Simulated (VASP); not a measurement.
A run of VASP 6.6.1 is set up as follows.

Contents of INCAR:

```
SYSTEM = GaBi
PREC     = Accurate       ! precision mode
ENCUT    = 520            ! plane-wave cutoff, eV
EDIFF    = 1E-7           ! SCF threshold, eV
ISMEAR   = -1             ! smearing method
SIGMA    = 0.05           ! smearing width, eV
LREAL    = .False.        ! projectors in reciprocal space
LASPH    = .True.         ! aspherical terms in the spheres
NELM     = 100            ! most SCF steps
ALGO     = Normal         ! electronic algorithm
ISIF     = 2              ! what is computed and relaxed
LWAVE    = .False.        ! write WAVECAR
LCHARG   = .False.        ! write CHGCAR
LDIPOL   = .True.       
IDIPOL   = 3            
DIPOL    = 0.5 0.5 0.500
GGA      = PE             ! functional
EFIELD   = 0.1          
LVHAR    = .True.       
LVACPOTAV= .True.
```

File KPOINTS:

```
regular mesh
0
Gamma
  7 7 1
  0 0 0
```

Contents of POSCAR:

```
GaBi
1.0
    4.5009669468      0.0000000000      0.0000000000
   -2.2504834734      3.8979517175      0.0000000000
    0.0000000000      0.0000000000     23.2688042766
Bi Ga
3 3
Direct
    0.3333333333      0.6666666667      0.3223199573
    0.6666666667      0.3333333333      0.4802577730
    0.0000000000      0.0000000000      0.6381955888
    0.6666666667      0.3333333333      0.3618044112
    0.0000000000      0.0000000000      0.5197422270
    0.3333333333      0.6666666667      0.6776800427
```

Potentials or basis: VASP PAW PBE potentials, release 64 (Bi_d, Ga_d).

Command:

```sh
$ cat potpaw_PBE.64/Bi_d/POTCAR potpaw_PBE.64/Ga_d/POTCAR > POTCAR
$ mpirun -np 1 vasp_std > vasp.out
```

Q: Estimate the work function of the upper face.

A: 3.21 eV.

Q: Estimate the work function of the lower face.

A: 5.12 eV.

Q: Predict the largest force.

A: 0.638 eV/Å.

Q: What does it give for the band gap on the k mesh?

A: None (metal or under the smearing width).

Forces in eV/Å, atoms in the order of the input:
```
Bi   0.000  0.000 -0.253
Bi   0.000  0.000  0.339
Bi   0.000  0.000  0.638
Ga   0.000  0.000 -0.162
Ga   0.000  0.000 -0.388
Ga   0.000  0.000 -0.174
```

Caveat: spin-orbit coupling is left out, which moves the levels of the heavy elements.

Timing: the VASP run behind this took 5 min of wall time on one MPI rank of Intel Xeon Platinum 8375C (Ice Lake). The host was shared, so the time is rough.
